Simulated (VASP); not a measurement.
## How precision settings and SCF threshold change a VASP run on VSb2

Aim: find what the precision settings and SCF threshold change for VSb2, and what they cost. The series runs use LDA. The precision settings tried: PREC = Low; PREC = Medium; PREC = Normal; PREC = Single; PREC = Accurate; LREAL = Auto; ADDGRID = .TRUE.; LASPH = .FALSE.. The SCF threshold tried: EDIFF = 0.01; EDIFF = 0.001; EDIFF = 1E-04; EDIFF = 1E-05; EDIFF = 1E-06; EDIFF = 1E-08. The start is a cell from a database of measured crystal structures.

Method: LDA, spin-polarised from a ferromagnetic start; plane waves and PAW (V_sv, Sb), in VASP 6.6.1.

This is a report of a sequence of runs, with most program output left out.

**1. Set-up**

Symmetry: I4/mcm, No. 140, tetragonal system. The conventional cell has a = 6.554 Å, b = 6.554 Å, c = 5.637 Å, α = 90.00°, β = 90.00°, γ = 90.00°. Nearest to V lie 2 V at 2.82 Å and 8 Sb at 2.85 Å. Nearest to Sb lie 4 V at 2.85 Å and 1 Sb at 2.89 Å. Farther neighbours are not listed.

Structure file:

```xyz
6
Lattice="-3.2769 3.2769 2.8183 3.2769 -3.2769 2.8183 3.2769 3.2769 -2.8183" Properties=species:S:1:pos:R:3 pbc="T T T"
V     0.0000    0.0000    1.4091
V     0.0000    0.0000    4.2274
Sb    1.0203    4.2972    0.0000
Sb    2.2566    1.0203    0.0000
Sb    2.2566   -1.0203    2.8183
Sb    1.0203    2.2566    2.8183
```

**2. Precision settings: PREC = Low**

PREC sets the FFT grids, and LREAL, ADDGRID and LASPH trade speed for accuracy. LDA, the lowest rung, knows the local density alone.

INCAR

```
SYSTEM = VSb2
PREC = Low
ENCUT = 400
EDIFF = 1E-06
NELM = 100
ISMEAR = -1
SIGMA = 0.05
LREAL = .FALSE.
ALGO = Normal
GGA = CA
NBANDS = 35
ISPIN = 2
MAGMOM = 2 2 0 0 0 0
LASPH = .TRUE.
LMAXMIX = 4
LORBIT = 11
LWAVE = .FALSE.
LCHARG = .FALSE.
KPAR = 4
ISIF = 2
```

POSCAR

```
VSb2
1.0
   -3.2769000000      3.2769000000      2.8183000000
    3.2769000000     -3.2769000000      2.8183000000
    3.2769000000      3.2769000000     -2.8183000000
V Sb
2 4
Direct
    0.2500000000      0.2500000000      0.0000000000
    0.7500000000      0.7500000000      0.0000000000
    0.6556800000      0.1556800000      0.8113600000
    0.1556800000      0.3443200000      0.5000000000
    0.3443200000      0.8443200000      0.1886400000
    0.8443200000      0.6556800000      0.5000000000
```

KPOINTS

```
Automatic mesh
0
Gamma
5 5 5
0 0 0
```

The projector-augmented-wave data sets are V_sv and Sb (PBE family, release 64).

Command:

```bash
$ mpirun -np 4 vasp_std
```

Run time: 23 s. Hardware: 4 MPI ranks of Intel Xeon Platinum 8259CL at 2.50GHz (Skylake/Cascade Lake), shared host; peak memory 0.73 GiB; 88 s of CPU time.

The moments of the start collapse, so the state is non-magnetic; other starts or orders were not tried. The k-mesh is coarse for a metal. The PAW data sets were made with PBE, though LDA sets exist; this is a small mismatch.

Numbers from this step:

```yaml
scf_cycles: 18
electrons: 46
bands: 35
irreducible_k_points: 18
symmetry_operations: 16
free_energy_toten: -39.91 eV
energy_at_zero_smearing: -39.89 eV
fermi_energy: 10.11 eV
pressure: -5.598 GPa
moment_of_the_cell_from_the_last_line_of_the_log: 0 μB
metallic: yes
```

Spin moment in the PAW sphere by atom:

```
atom  spin moment in the PAW sphere (μB)
  V1                              0.0010
  V2                              0.0010
 Sb3                              0.0000
 Sb4                              0.0000
 Sb5                              0.0000
 Sb6                              0.0000
```

The series starts at -6.6478 eV an atom and -5.60 GPa, after 18 cycles in 23 s.

**3. Precision settings: PREC = Medium**

Changes to INCAR since step 2:

```diff
@@ -1,3 +1,3 @@
 SYSTEM = VSb2
-PREC = Low
+PREC = Medium
 ENCUT = 400
```

POSCAR is that of step 2.

KPOINTS is that of step 2.

Command:

```bash
$ mpirun -np 4 vasp_std
```

Elapsed: 24 s, on 4 MPI ranks; peak memory 0.71 GiB; 90 s of CPU time.

Against the first of the series the energy moves by +0.34 meV an atom and the pressure by -0.02 GPa, after 18 cycles in 24 s.

**4. Precision settings: PREC = Normal**

Changes to INCAR since step 3:

```diff
@@ -1,3 +1,3 @@
 SYSTEM = VSb2
-PREC = Medium
+PREC = Normal
 ENCUT = 400
```

POSCAR is that of step 3.

KPOINTS is that of step 3.

Command:

```bash
$ mpirun -np 4 vasp_std
```

It took 24 s on 4 MPI ranks; peak memory 0.78 GiB.

Against the first of the series the energy moves by +0.41 meV an atom and the pressure by -0.03 GPa, after 18 cycles in 24 s.

**5. Precision settings: PREC = Single**

Changes to INCAR since step 4:

```diff
@@ -1,3 +1,3 @@
 SYSTEM = VSb2
-PREC = Normal
+PREC = Single
 ENCUT = 400
```

POSCAR is that of step 4.

KPOINTS is that of step 4.

Command:

```bash
$ mpirun -np 4 vasp_std
```

Run time: 30 s. Hardware: 4 MPI ranks; peak memory 0.7 GiB.

Against the first of the series the energy moves by +0.48 meV an atom and the pressure by -0.01 GPa, after 18 cycles in 30 s.

**6. Precision settings: PREC = Accurate**

Changes to INCAR since step 5:

```diff
@@ -1,3 +1,3 @@
 SYSTEM = VSb2
-PREC = Single
+PREC = Accurate
 ENCUT = 400
```

POSCAR is that of step 5.

KPOINTS is that of step 5.

Command:

```bash
$ mpirun -np 4 vasp_std
```

The job ended after 35 s (4 MPI ranks; peak memory 0.92 GiB).

Against the first of the series the energy moves by +0.42 meV an atom and the pressure by -0.03 GPa, after 18 cycles in 35 s.

**7. Precision settings: LREAL = Auto**

Changes to INCAR since step 6:

```diff
@@ -7,3 +7,3 @@
 SIGMA = 0.05
-LREAL = .FALSE.
+LREAL = Auto
 ALGO = Normal
```

POSCAR is that of step 6.

KPOINTS is that of step 6.

Command:

```bash
$ mpirun -np 4 vasp_std
```

Wall time 56 s (4 MPI ranks); peak memory 0.89 GiB.

Against PREC = Accurate, on which this run builds, the energy moves by -0.25 meV an atom and the pressure by -0.02 GPa, after 18 cycles in 56 s.

**8. Precision settings: ADDGRID on**

Changes to INCAR since step 7:

```diff
@@ -7,3 +7,3 @@
 SIGMA = 0.05
-LREAL = Auto
+LREAL = .FALSE.
 ALGO = Normal
@@ -20 +20,2 @@
 ISIF = 2
+ADDGRID = .TRUE.
```

POSCAR is that of step 7.

KPOINTS is that of step 7.

Command:

```bash
$ mpirun -np 4 vasp_std
```

Run time: 70 s. Hardware: 4 MPI ranks; peak memory 1.3 GiB; 4.6 min of CPU time.

Against PREC = Accurate, on which this run builds, the energy stays within 0.01 meV an atom and the pressure within 0.01 GPa, after 18 cycles in 70 s.

**9. Precision settings: LASPH off**

Changes to INCAR since step 8:

```diff
@@ -13,3 +13,3 @@
 MAGMOM = 2 2 0 0 0 0
-LASPH = .TRUE.
+LASPH = .FALSE.
 LMAXMIX = 4
@@ -20,2 +20 @@
 ISIF = 2
-ADDGRID = .TRUE.
```

POSCAR is that of step 8.

KPOINTS is that of step 8.

Command:

```bash
$ mpirun -np 4 vasp_std
```

Run time: 34 s. Hardware: 4 MPI ranks; peak memory 0.92 GiB; 2.2 min of CPU time.

Against PREC = Accurate, on which this run builds, the energy moves by -0.01 meV an atom while the pressure stays within 0.01 GPa, after 18 cycles in 34 s.

**10. The precision settings series as a table**

This step: convergence of LDA results with the precision; plane waves and PAW (VASP 6.6.1).

Derived from the runs above.

Differences are taken from the run with PREC = Normal. Results of the series, by row:

```
         setting     status  energy less the reference (meV/atom)  pressure (GPa)  largest force difference (meV/Å)  moment (μB)  SCF cycles  wall time (s)
      PREC = Low  converged                               -0.4095          -5.598                             0.876       0.0015          18             23
   PREC = Medium  converged                              -0.07093           -5.62                             0.018       0.0015          18             24
   PREC = Normal  converged                                     0          -5.631                                 0       0.0015          18             24
   PREC = Single  converged                               0.07039          -5.612                             0.212       0.0015          18             30
 PREC = Accurate  converged                               0.00961          -5.625                             0.001       0.0015          18             35
    LREAL = Auto  converged                               -0.2392          -5.648                             0.913       0.0015          18             56
ADDGRID = .TRUE.  converged                              0.007397          -5.626                             0.017       0.0015          18             70
 LASPH = .FALSE.  converged                              0.003732          -5.625                             0.027       0.0015          18             34
```

**11. SCF threshold: EDIFF = 0.01**

This step: LDA, spin-polarised from a ferromagnetic start; plane waves and PAW (V_sv, Sb) (VASP 6.6.1).

EDIFF stops the electronic loop; forces need it tighter than energies do.

Changes to INCAR since step 9:

```diff
@@ -3,3 +3,3 @@
 ENCUT = 400
-EDIFF = 1E-06
+EDIFF = 0.01
 NELM = 100
@@ -13,3 +13,3 @@
 MAGMOM = 2 2 0 0 0 0
-LASPH = .FALSE.
+LASPH = .TRUE.
 LMAXMIX = 4
```

POSCAR is that of step 9.

KPOINTS is that of step 9.

Command:

```bash
$ mpirun -np 4 vasp_std
```

Run time: 20 s. Hardware: 4 MPI ranks; peak memory 0.9 GiB; 76 s of CPU time.

The magnetic state follows from one typed start and may not be the lowest.

This step gave:

- SCF cycles: 10
- energy at zero smearing: -39.89 eV
- Fermi energy: 10.10 eV
- pressure: -3.769 GPa
- moment of the cell, from the last line of the log: 0.1844 μB

Spin moment in the PAW sphere by atom:

```
atom  spin moment in the PAW sphere (μB)
  V1                               0.110
  V2                               0.110
 Sb3                              -0.004
 Sb4                              -0.004
 Sb5                              -0.004
 Sb6                              -0.004
```

The series starts at -6.6476 eV an atom and -3.77 GPa, after 10 cycles in 20 s.

**12. SCF threshold: EDIFF = 0.001**

Changes to INCAR since step 11:

```diff
@@ -3,3 +3,3 @@
 ENCUT = 400
-EDIFF = 0.01
+EDIFF = 0.001
 NELM = 100
```

POSCAR is that of step 11.

KPOINTS is that of step 11.

Command:

```bash
$ mpirun -np 4 vasp_std
```

The job ended after 22 s (4 MPI ranks; peak memory 0.93 GiB).

Against the run before the energy moves by +0.24 meV an atom and the pressure by -2.00 GPa, after 12 cycles in 22 s.

**13. SCF threshold: EDIFF = 1E-04**

Changes to INCAR since step 12:

```diff
@@ -3,3 +3,3 @@
 ENCUT = 400
-EDIFF = 0.001
+EDIFF = 1E-04
 NELM = 100
```

POSCAR is that of step 12.

KPOINTS is that of step 12.

Command:

```bash
$ mpirun -np 4 vasp_std
```

The job ended after 22 s (4 MPI ranks; peak memory 0.91 GiB; 86 s of CPU time).

Against the run before the energy stays within 0.01 meV an atom and the pressure within 0.01 GPa, after 12 cycles in 22 s.

**14. SCF threshold: EDIFF = 1E-05**

Changes to INCAR since step 13:

```diff
@@ -3,3 +3,3 @@
 ENCUT = 400
-EDIFF = 1E-04
+EDIFF = 1E-05
 NELM = 100
```

POSCAR is that of step 13.

KPOINTS is that of step 13.

Command:

```bash
$ mpirun -np 4 vasp_std
```

Wall time 30 s (4 MPI ranks); peak memory 0.91 GiB; 1.9 min of CPU time.

Against the run before the energy moves by -0.03 meV an atom and the pressure by +0.15 GPa, after 17 cycles in 30 s.

**15. SCF threshold: EDIFF = 1E-06**

Changes to INCAR since step 14:

```diff
@@ -3,3 +3,3 @@
 ENCUT = 400
-EDIFF = 1E-05
+EDIFF = 1E-06
 NELM = 100
```

POSCAR is that of step 14.

KPOINTS is that of step 14.

Command:

```bash
$ mpirun -np 4 vasp_std
```

Wall time 32 s (4 MPI ranks); peak memory 0.91 GiB.

Against the run before the energy stays within 0.01 meV an atom; the pressure moves by -0.01 GPa, after 18 cycles in 32 s.

**16. SCF threshold: EDIFF = 1E-08**

Changes to INCAR since step 15:

```diff
@@ -3,3 +3,3 @@
 ENCUT = 400
-EDIFF = 1E-06
+EDIFF = 1E-08
 NELM = 100
```

POSCAR is that of step 15.

KPOINTS is that of step 15.

Command:

```bash
$ mpirun -np 4 vasp_std
```

The job ended after 36 s (4 MPI ranks; peak memory 0.92 GiB; 2.4 min of CPU time).

Against the run before the energy stays within 0.01 meV an atom; the pressure moves by -0.01 GPa, after 21 cycles in 36 s.

**17. The SCF threshold series as a table**

This step: convergence of LDA results with the threshold; plane waves and PAW (VASP 6.6.1).

This step runs nothing: it gathers the runs above.

Differences are taken from the run with EDIFF = 1E-08. Results of the series, by row:

```
      setting     status  energy less the reference (meV/atom)  pressure (GPa)  largest force difference (meV/Å)  moment (μB)  SCF cycles  wall time (s)
 EDIFF = 0.01  converged                               -0.2064          -3.769                             3.541       0.1844          10           19.6
EDIFF = 0.001  converged                               0.03217          -5.765                             0.376       0.1025          12             22
EDIFF = 1E-04  converged                               0.03048          -5.769                             0.862       0.1018          12             22
EDIFF = 1E-05  converged                               3.13e-4          -5.617                             0.141       0.0033          17             30
EDIFF = 1E-06  converged                               1.13e-4          -5.625                             0.027       0.0015          18             32
EDIFF = 1E-08  converged                                     0           -5.63                                 0            0          21             36
```

**18. What came out**

```json
{
 "spread of the pressure over the precision settings": "0.0499 GPa",
 "spread of the energy over the precision settings": "0.480 meV/atom",
 "SCF threshold from which the energy stays within 10 meV/atom of the reference": "EDIFF = 0.01",
 "SCF threshold from which the energy stays within 1 meV/atom of the reference": "EDIFF = 0.01",
 "SCF threshold from which the pressure stays within 0.2 GPa of the reference": "EDIFF = 0.001",
 "spread of the pressure over the SCF threshold": "2.00 GPa",
 "spread of the energy over the SCF threshold": "0.239 meV/atom"
}
```

Among the precision settings, PREC = Low moves the energy most against PREC = Accurate (-0.4 meV an atom), and PREC = Low the pressure (+0.03 GPa). The fastest converged run is PREC = Low, at 23 s against 35 s; on a shared host such times are rough. LREAL = Auto is slower here: projection in real space pays only in large cells. LASPH acts on gradient terms inside the spheres, which LDA lacks, so this test can't show its weight. From EDIFF = 0.01 on, the energy stays within 1 meV an atom of the reference, at 54 % of its time. The pressure holds within 0.2 GPa from EDIFF = 0.001 on. The loosest stop saves 11 of 21 cycles and costs -0.2 meV an atom, +1.86 GPa, 3.5 meV/Å in forces.

[Lines on the potential files, build, host, timing and source positions are cut from VASP's logs without a mark.]

[Logs are printed without paths, hosts, clocks, repeated set-up lines and the standing remarks that a program may print on its own settings, such as how far it seeks lower states.]

[Hosts, paths, dates, database ids (printed as entryN), source tags and the programs' standing remarks are cut or masked in the printed files.]

[A measured line is paired with the nearest computed mode of its activity, which favours agreement.]

[In band tables of VASP the shares of atoms and orbitals are scaled to a sum of 1 inside the atoms' spheres.]
